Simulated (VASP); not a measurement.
# TaRu (Cmmm) in VASP: single point with r2SCAN

Aim: the single point of TaRu with r2SCAN.

Everything below comes from runs of VASP 6.6.1. Logs are shortened: lines on timing, memory, paths and dates and some standing lists are left out, and cuts for length are marked.

## Step 1: The cell of the first run

The structure is orthorhombic, space group Cmmm (No. 65). The conventional cell has a = 4.296 Å, b = 4.718 Å, c = 3.187 Å, α = 90.00°, β = 90.00°, γ = 90.00°. Ta (site symmetry mmm) has 8 Ru at 2.67 to 2.85 Å and 6 Ta at 3.19 Å within 3.5 Å. Within 3.5 Å of Ru (site symmetry mmm) lie 8 Ta at 2.67 to 2.85 Å and 6 Ru at 3.19 Å.

## Step 2: Single point, r2SCAN (strain +0.0937 x Voigt [0, 0, 0, 0, 1, 0])

POSCAR

```
TaRu
1.0
    3.1870000000      0.0000000000      0.1493109500
    0.0000000000      3.1870000000      0.0000000000
    0.1493109500      0.0000000000      3.1870000000
Ta Ru
1 1
Direct
    0.5000000000      0.5000000000      0.5000000000
    0.0000000000      0.0000000000      0.0000000000
```

INCAR.step1

```
PREC     = Accurate       # precision mode
ENCUT    = 520            # plane-wave cutoff, eV
ISMEAR   = 0              # smearing method
SIGMA    = 0.15           # smearing width, eV
LREAL    = F              # projectors in reciprocal space
LASPH    = T              # aspherical terms in the spheres
NELM     = 80             # most SCF steps
NBANDS   = 20             # bands
GGA      = PE             # functional
ALGO     = Normal         # electronic algorithm
EDIFF    = 1E-4           # SCF threshold, eV
LWAVE    = T              # write WAVECAR
LCHARG   = F              # write CHGCAR
```

INCAR.step2

```
PREC     = Accurate       # precision mode
ENCUT    = 520            # plane-wave cutoff, eV
EDIFF    = 1E-7           # SCF threshold, eV
ISMEAR   = 0              # smearing method
SIGMA    = 0.15           # smearing width, eV
LREAL    = F              # projectors in reciprocal space
LASPH    = T              # aspherical terms in the spheres
NELM     = 80             # most SCF steps
ALGO     = Normal         # electronic algorithm
ISIF     = 2              # what is computed and relaxed
LWAVE    = F              # write WAVECAR
LCHARG   = T              # write CHGCAR
METAGGA  = R2SCAN         # meta-GGA
LMIXTAU  = T            
LELF     = T              # ELF
LVHAR    = T            
NBANDS   = 20             # bands
ISTART   = 1
```

KPOINTS

```
Automatic mesh
0
Gamma
  16 16 16
```

Potentials or basis: VASP PAW PBE potentials, release 64 (Ta_pv, Ru_pv).

On the command line:

```console
> cat potpaw_PBE.64/Ta_pv/POTCAR potpaw_PBE.64/Ru_pv/POTCAR > POTCAR
> cp INCAR.step1 INCAR
> mpirun -np 1 vasp_std > vasp.out
> cp INCAR.step2 INCAR
> mpirun -np 1 vasp_std > vasp.out
```

OUTCAR:

```text
PREC = Accurate
   ENCUT = 520
   EDIFF = 1E-7
   ISMEAR = 0
   LREAL = F
   LASPH = T
   NELM = 80
   ISIF = 2
   METAGGA = R2SCAN
   ISTART = 1

 ion  position               nearest neighbor table
   1  0.500  0.500  0.500-   2 2.67   2 2.67   2 2.67   2 2.67   2 2.85   2 2.85   2 2.85   2 2.85

   2  0.000  0.000  0.000-   1 2.67   1 2.67   1 2.67   1 2.67   1 2.85   1 2.85   1 2.85   1 2.85

  LATTYP: Found a base centered orthorhombic cell.
 ALAT       =     4.2959410528
 B/A-ratio  =     1.0983056182
 C/A-ratio  =     0.7418630658

  Lattice vectors:

 A1 = (  -3.1870000000,   0.0000000000,  -0.1493109500)
 A2 = (   0.1493109500,   0.0000000000,   3.1870000000)
 A3 = (   0.0000000000,   3.1870000000,   0.0000000000)

Analysis of symmetry for initial positions (statically):
=====================================================================
 Subroutine PRICEL returns:
 Original cell was already a primitive cell.

 Routine SETGRP: Setting up the symmetry group for a
 base centered orthorhombic supercell.

 Subroutine GETGRP returns: Found  8 space group operations
 (whereof  8 operations were pure point group operations)
 out of a pool of  8 trial point group operations.

The static configuration has the point symmetry D_2h.

Analysis of symmetry for dynamics (positions and initial velocities):
=====================================================================
 Subroutine PRICEL returns:
 Original cell was already a primitive cell.

 Routine SETGRP: Setting up the symmetry group for a
 base centered orthorhombic supercell.

 Subroutine GETGRP returns: Found  8 space group operations
 (whereof  8 operations were pure point group operations)
 out of a pool of  8 trial point group operations.

The dynamic configuration has the point symmetry D_2h.

 Subroutine INISYM returns: Found  8 space group operations
 (whereof  8 operations are pure point group operations),
 and found     1 'primitive' translations

----------------------------------------------------------------------------------------

                                     Primitive cell

  volume of cell :      32.2992

  direct lattice vectors                    reciprocal lattice vectors
     3.187000000  0.000000000  0.149310950     0.314464936  0.000000000 -0.014732682
     0.000000000  3.187000000  0.000000000     0.000000000  0.313774710  0.000000000
     0.149310950  0.000000000  3.187000000    -0.014732682  0.000000000  0.314464936

  length of vectors
     3.190495692  3.187000000  3.190495692     0.314809860  0.313774710  0.314809860

  position of ions in fractional coordinates (direct lattice)
     0.500000000  0.500000000  0.500000000
     0.000000000  0.000000000  0.000000000

  ion indices of the primitive-cell ions
   primitive index   ion index
                 1           1
                 2           2

----------------------------------------------------------------------------------------

 KPOINTS: Automatic mesh

Automatic generation of k-mesh.
 Grid dimensions read from file:
 generate k-points for:   16   16   16

 Generating k-lattice:

  Cartesian coordinates                     Fractional coordinates (reciprocal lattice)
     0.019654058  0.000000000 -0.000920793     0.062500000  0.000000000 -0.000000000
     0.000000000  0.019610919  0.000000000     0.000000000  0.062500000  0.000000000
    -0.000920793  0.000000000  0.019654058    -0.000000000  0.000000000  0.062500000

  Length of vectors
     0.019675616  0.019610919  0.019675616

  Shift w.r.t. Gamma in fractional coordinates (k-lattice)
     0.000000000  0.000000000  0.000000000

 Subroutine IBZKPT returns following result:
 ===========================================

 Found    657 irreducible k-points:

 Following reciprocal coordinates:
            Coordinates               Weight
  0.000000  0.000000  0.000000      1.000000
  0.062500  0.000000  0.000000      4.000000
  0.125000  0.000000  0.000000      4.000000
  0.187500  0.000000  0.000000      4.000000
  0.250000  0.000000  0.000000      4.000000
  0.312500  0.000000  0.000000      4.000000
[... 16 lines left out ...]
  0.250000  0.125000  0.000000      8.000000
  0.312500  0.125000  0.000000      8.000000
 [... further k-points ...]
   k-points           NKPTS =    657   k-points in BZ     NKDIM =    657   number of bands    NBANDS=     20
   number of dos      NEDOS =    301   number of ions     NIONS =      2
   total plane-waves  NPLWV =  13824
   dimension x,y,z NGX =    24 NGY =   24 NGZ =   24
   dimension x,y,z NGXF=    48 NGYF=   48 NGZF=   48
   ions per type =               1   1
   NGX,Y,Z   is equivalent  to a cutoff of  12.51, 12.52, 12.51 a.u.
   NGXF,Y,Z  is equivalent  to a cutoff of  25.01, 25.04, 25.01 a.u.
 SYSTEM =  unknown system
   PREC   = accura    normal or accurate (medium, high low for compatibility)
   ISTART =      1    job   : 0-new  1-cont  2-samecut
   ICHARG =      0    charge: 1-file 2-atom 10-const
   ISPIN  =      1    spin polarized calculation?
   LNONCOLLINEAR =      F non collinear calculations
   LSORBIT =      F    spin-orbit coupling
   LASPH  =      T    aspherical Exc in radial PAW
   ENCUT  =  520.0 eV  38.22 Ry    6.18 a.u.   5.93  5.93  5.93*2*pi/ulx,y,z
   NELM   =     80;   NELMIN=  2; NELMDL=  0     # of ELM steps
   EDIFF  = 0.1E-06   stopping-criterion for ELM
   LREAL  =      F    real-space projection
   EDIFFG = 0.1E-05   stopping-criterion for IOM
   NSW    =      0    number of steps for IOM
   IBRION =     -1    ionic relax: 0-MD 1-quasi-New 2-CG
   NFREE  =      0    steps in history (QN), initial steepest desc. (CG)
   ISIF   =      2    stress and relaxation
   ISYM   =      2    0-nonsym 1-usesym 2-fastsym
   POTIM  = 0.5000    time-step for ionic-motion
   TEBEG  =    0.0;   TEEND  =   0.0 temperature during run
   PSTRESS=    0.0 pullay stress
   NELECT =      25.0000    total number of electrons
   NUPDOWN=      -1.0000    fix difference up-down
   EMIN   =  10.00;   EMAX   =-10.00  energy-range for DOS
   EFERMI =   0.00;   METHOD = LEGACY
   ISMEAR =     0;   SIGMA  =   0.15  broadening in eV -4-tet -1-fermi 0-gaus
   EFERMI_NEDOS =   21; number of points for ismear=-14 and -15
   IALGO  =     38    algorithm
   IMIX   =      4    mixing-type and parameters
     AMIX     =   0.40;   BMIX     =  1.00
     AMIX_MAG =   1.60;   BMIX_MAG =  1.00
  volume/ion in A,a.u.               =      16.15       108.98
  Fermi-wavevector in a.u.,A,eV,Ry     =   1.503110  2.840467 30.740197  2.259341
  Thomas-Fermi vector in A             =   2.614263
   LORBIT       =      0    0 simple, 1 ext, 2 COOP (PROOUT), +10 PAW based schemes
   METAGGA = R2SCAN    functional components
   LHFCALC =     F    Hartree Fock is set to
   AEXX    =    0.0000 exact exchange contribution
   IVDW    =     0    specifies the selected vdW correction
   LEPSILON=     F    determine dielectric tensor
   LRPA    =     F    only Hartree local field effects (RPA)
 non-spin polarized calculation
 Gauss-broadening in eV      SIGMA  =   0.15
  energy-cutoff  :      520.00
  volume of cell :       32.30
 maximum number of plane-waves:       888
   NGX = 11   NGY = 11   NGZ = 11

 number of electron      24.9999991 magnetization

 Free energy of the ion-electron system (eV)
  ---------------------------------------------------
  ext. energy  EPLUGINS =         0.00000000
  ---------------------------------------------------
  free energy    TOTEN  =       -74.56168065 eV

  energy without entropy =      -74.52537595  energy(sigma->0) =      -74.54352830

 E-fermi :   9.2976     XC(G=0): -14.3416

 val. band max:        9.2961547206   @ k =   0.4375   0.3750   0.3125
 cond. band min:       9.2986495037   @ k =   0.4375   0.1875   0.0000
 fundamental gap:      0.0024947830
 Fermi energy:         9.2976315746

 k-point     1 :       0.0000    0.0000    0.0000
  band No.  band energies     occupation
      1     -35.4107      2.00000
      2     -35.3316      2.00000
      3     -35.2563      2.00000
      4     -27.1178      2.00000
      5     -27.0784      2.00000
      6     -27.0734      2.00000
[... 12 lines left out ...]
     19      17.5510      0.00000
     20      17.7488      0.00000

 k-point     2 :       0.0625    0.0000    0.0000
  band No.  band energies     occupation
      1     -35.4117      2.00000
      2     -35.3308      2.00000
      3     -35.2583      2.00000
      4     -27.1257      2.00000
      5     -27.0790      2.00000
      6     -27.0786      2.00000
[... 12 lines left out ...]
     19      17.7484      0.00000
     20      17.9734      0.00000

 k-point     3 :       0.1250    0.0000    0.0000
  band No.  band energies     occupation
      1     -35.4148      2.00000
      2     -35.3286      2.00000
      3     -35.2635      2.00000
      4     -27.1553      2.00000
      5     -27.0875      2.00000
      6     -27.0791      2.00000
[... 12 lines left out ...]
     19      17.7486      0.00000
     20      18.9506      0.00000

 k-point     4 :       0.1875    0.0000    0.0000
  band No.  band energies     occupation
      1     -35.4207      2.00000
      2     -35.3253      2.00000
      3     -35.2702      2.00000
      4     -27.2071      2.00000
      5     -27.0924      2.00000
      6     -27.0799      2.00000
[... 12 lines left out ...]
     19      17.7485      0.00000
     20      19.3076      0.00000

 k-point     5 :       0.2500    0.0000    0.0000
  band No.  band energies     occupation
      1     -35.4292      2.00000
      2     -35.3213      2.00000
      3     -35.2764      2.00000
      4     -27.2705      2.00000
      5     -27.0952      2.00000
      6     -27.0809      2.00000
[... 12 lines left out ...]
     19      17.7485      0.00000
     20      19.3082      0.00000
[... 353 lines left out ...]
      6     -27.0857      2.00000
[... 12 lines left out ...]
     19      17.7477      0.00000
     20      18.3749      0.00000

 k-point    22 :       0.1875    0.1250    0.0000
  band No.  band energies     occupation
      1     -35.4189      2.00000
      2     -35.3413      2.00000
      3     -35.2684      2.00000
      4     -27.2075      2.00000
      5     -27.1232      2.00000
      6     -27.0904      2.00000
[... 12 lines left out ...]
     19      17.7483      0.00000
     20      19.1418      0.00000

 k-point    23 :       0.2500    0.1250    0.0000
  band No.  band energies     occupation
      1     -35.4287      2.00000
      2     -35.3384      2.00000
      3     -35.2747      2.00000
      4     -27.2664      2.00000
      5     -27.1229      2.00000
      6     -27.0922      2.00000
[... 12 lines left out ...]
     19      17.7484      0.00000
     20      19.3038      0.00000

 k-point    24 :       0.3125    0.1250    0.0000
  band No.  band energies     occupation
      1     -35.4400      2.00000
      2     -35.3356      2.00000
      3     -35.2792      2.00000
      4     -27.3260      2.00000
      5     -27.1220      2.00000
      6     -27.0932      2.00000
[... 12 lines left out ...]
     19      17.7485      0.00000
     20      19.3062      0.00000

 [... further k-points ...]

------------------------ aborting loop because EDIFF is reached ----------------------------------------

  FORCE on cell =-STRESS in cart. coord.  units (eV):
  Direction    XX          YY          ZZ          XY          YZ          ZX
  --------------------------------------------------------------------------------------
  -------------------------------------------------------------------------------------
  Total       -0.9651895     -1.0179260     -0.9651895      0.0000000      0.0000000     -1.4235426
  in kB      -47.8774774    -50.4934304    -47.8774774      0.0000000      0.0000000    -70.6137296
  external PRESSURE =     -48.7494617 kB  Pullay stress =       0.0000000 kB

 VOLUME and BASIS-vectors are now :
 -----------------------------------------------------------------------------
  energy-cutoff  :      520.00
  volume of cell :       32.30
      direct lattice vectors                 reciprocal lattice vectors
     3.187000000  0.000000000  0.149310950     0.314464936  0.000000000 -0.014732682
     0.000000000  3.187000000  0.000000000     0.000000000  0.313774710  0.000000000
     0.149310950  0.000000000  3.187000000    -0.014732682  0.000000000  0.314464936

 POSITION                                       TOTAL-FORCE (eV/Angst)
 -----------------------------------------------------------------------------------
      1.66816      1.59350      1.66816        -0.000000      0.000000      0.000000
      0.00000      0.00000      0.00000         0.000000      0.000000      0.000000
 -----------------------------------------------------------------------------------
    total drift:                               -0.000000      0.000000     -0.000000

  FREE ENERGIE OF THE ION-ELECTRON SYSTEM (eV)
  ---------------------------------------------------
  free  energy   TOTEN  =       -74.5616806542 eV

  energy  without entropy=      -74.5253759535  energy(sigma->0) =      -74.54352830
```

Wall time 5.5 min (1 thread of Intel Xeon 6975P-C (Granite Rapids), shared host); peak memory 0.49 GiB.

What came out:

* Free energy: -74.5617 eV
* Pressure: -4.9 GPa
* Band gap on the k mesh: zero (an odd number of electrons rules out a gap without spin polarisation)

Stress tensor (GPa, compression positive):
```
-4.79  0.00 -7.06
 0.00 -5.05  0.00
-7.06  0.00 -4.79
```

Caveat: the cell differs from its parent crystal (strain +0.0937 x Voigt [0, 0, 0, 0, 1, 0]); the cell stands under tension; the PAW data sets were made with another functional, which shifts forces and pressure a little; spin-orbit coupling is left out, which moves the levels of the heavy elements.
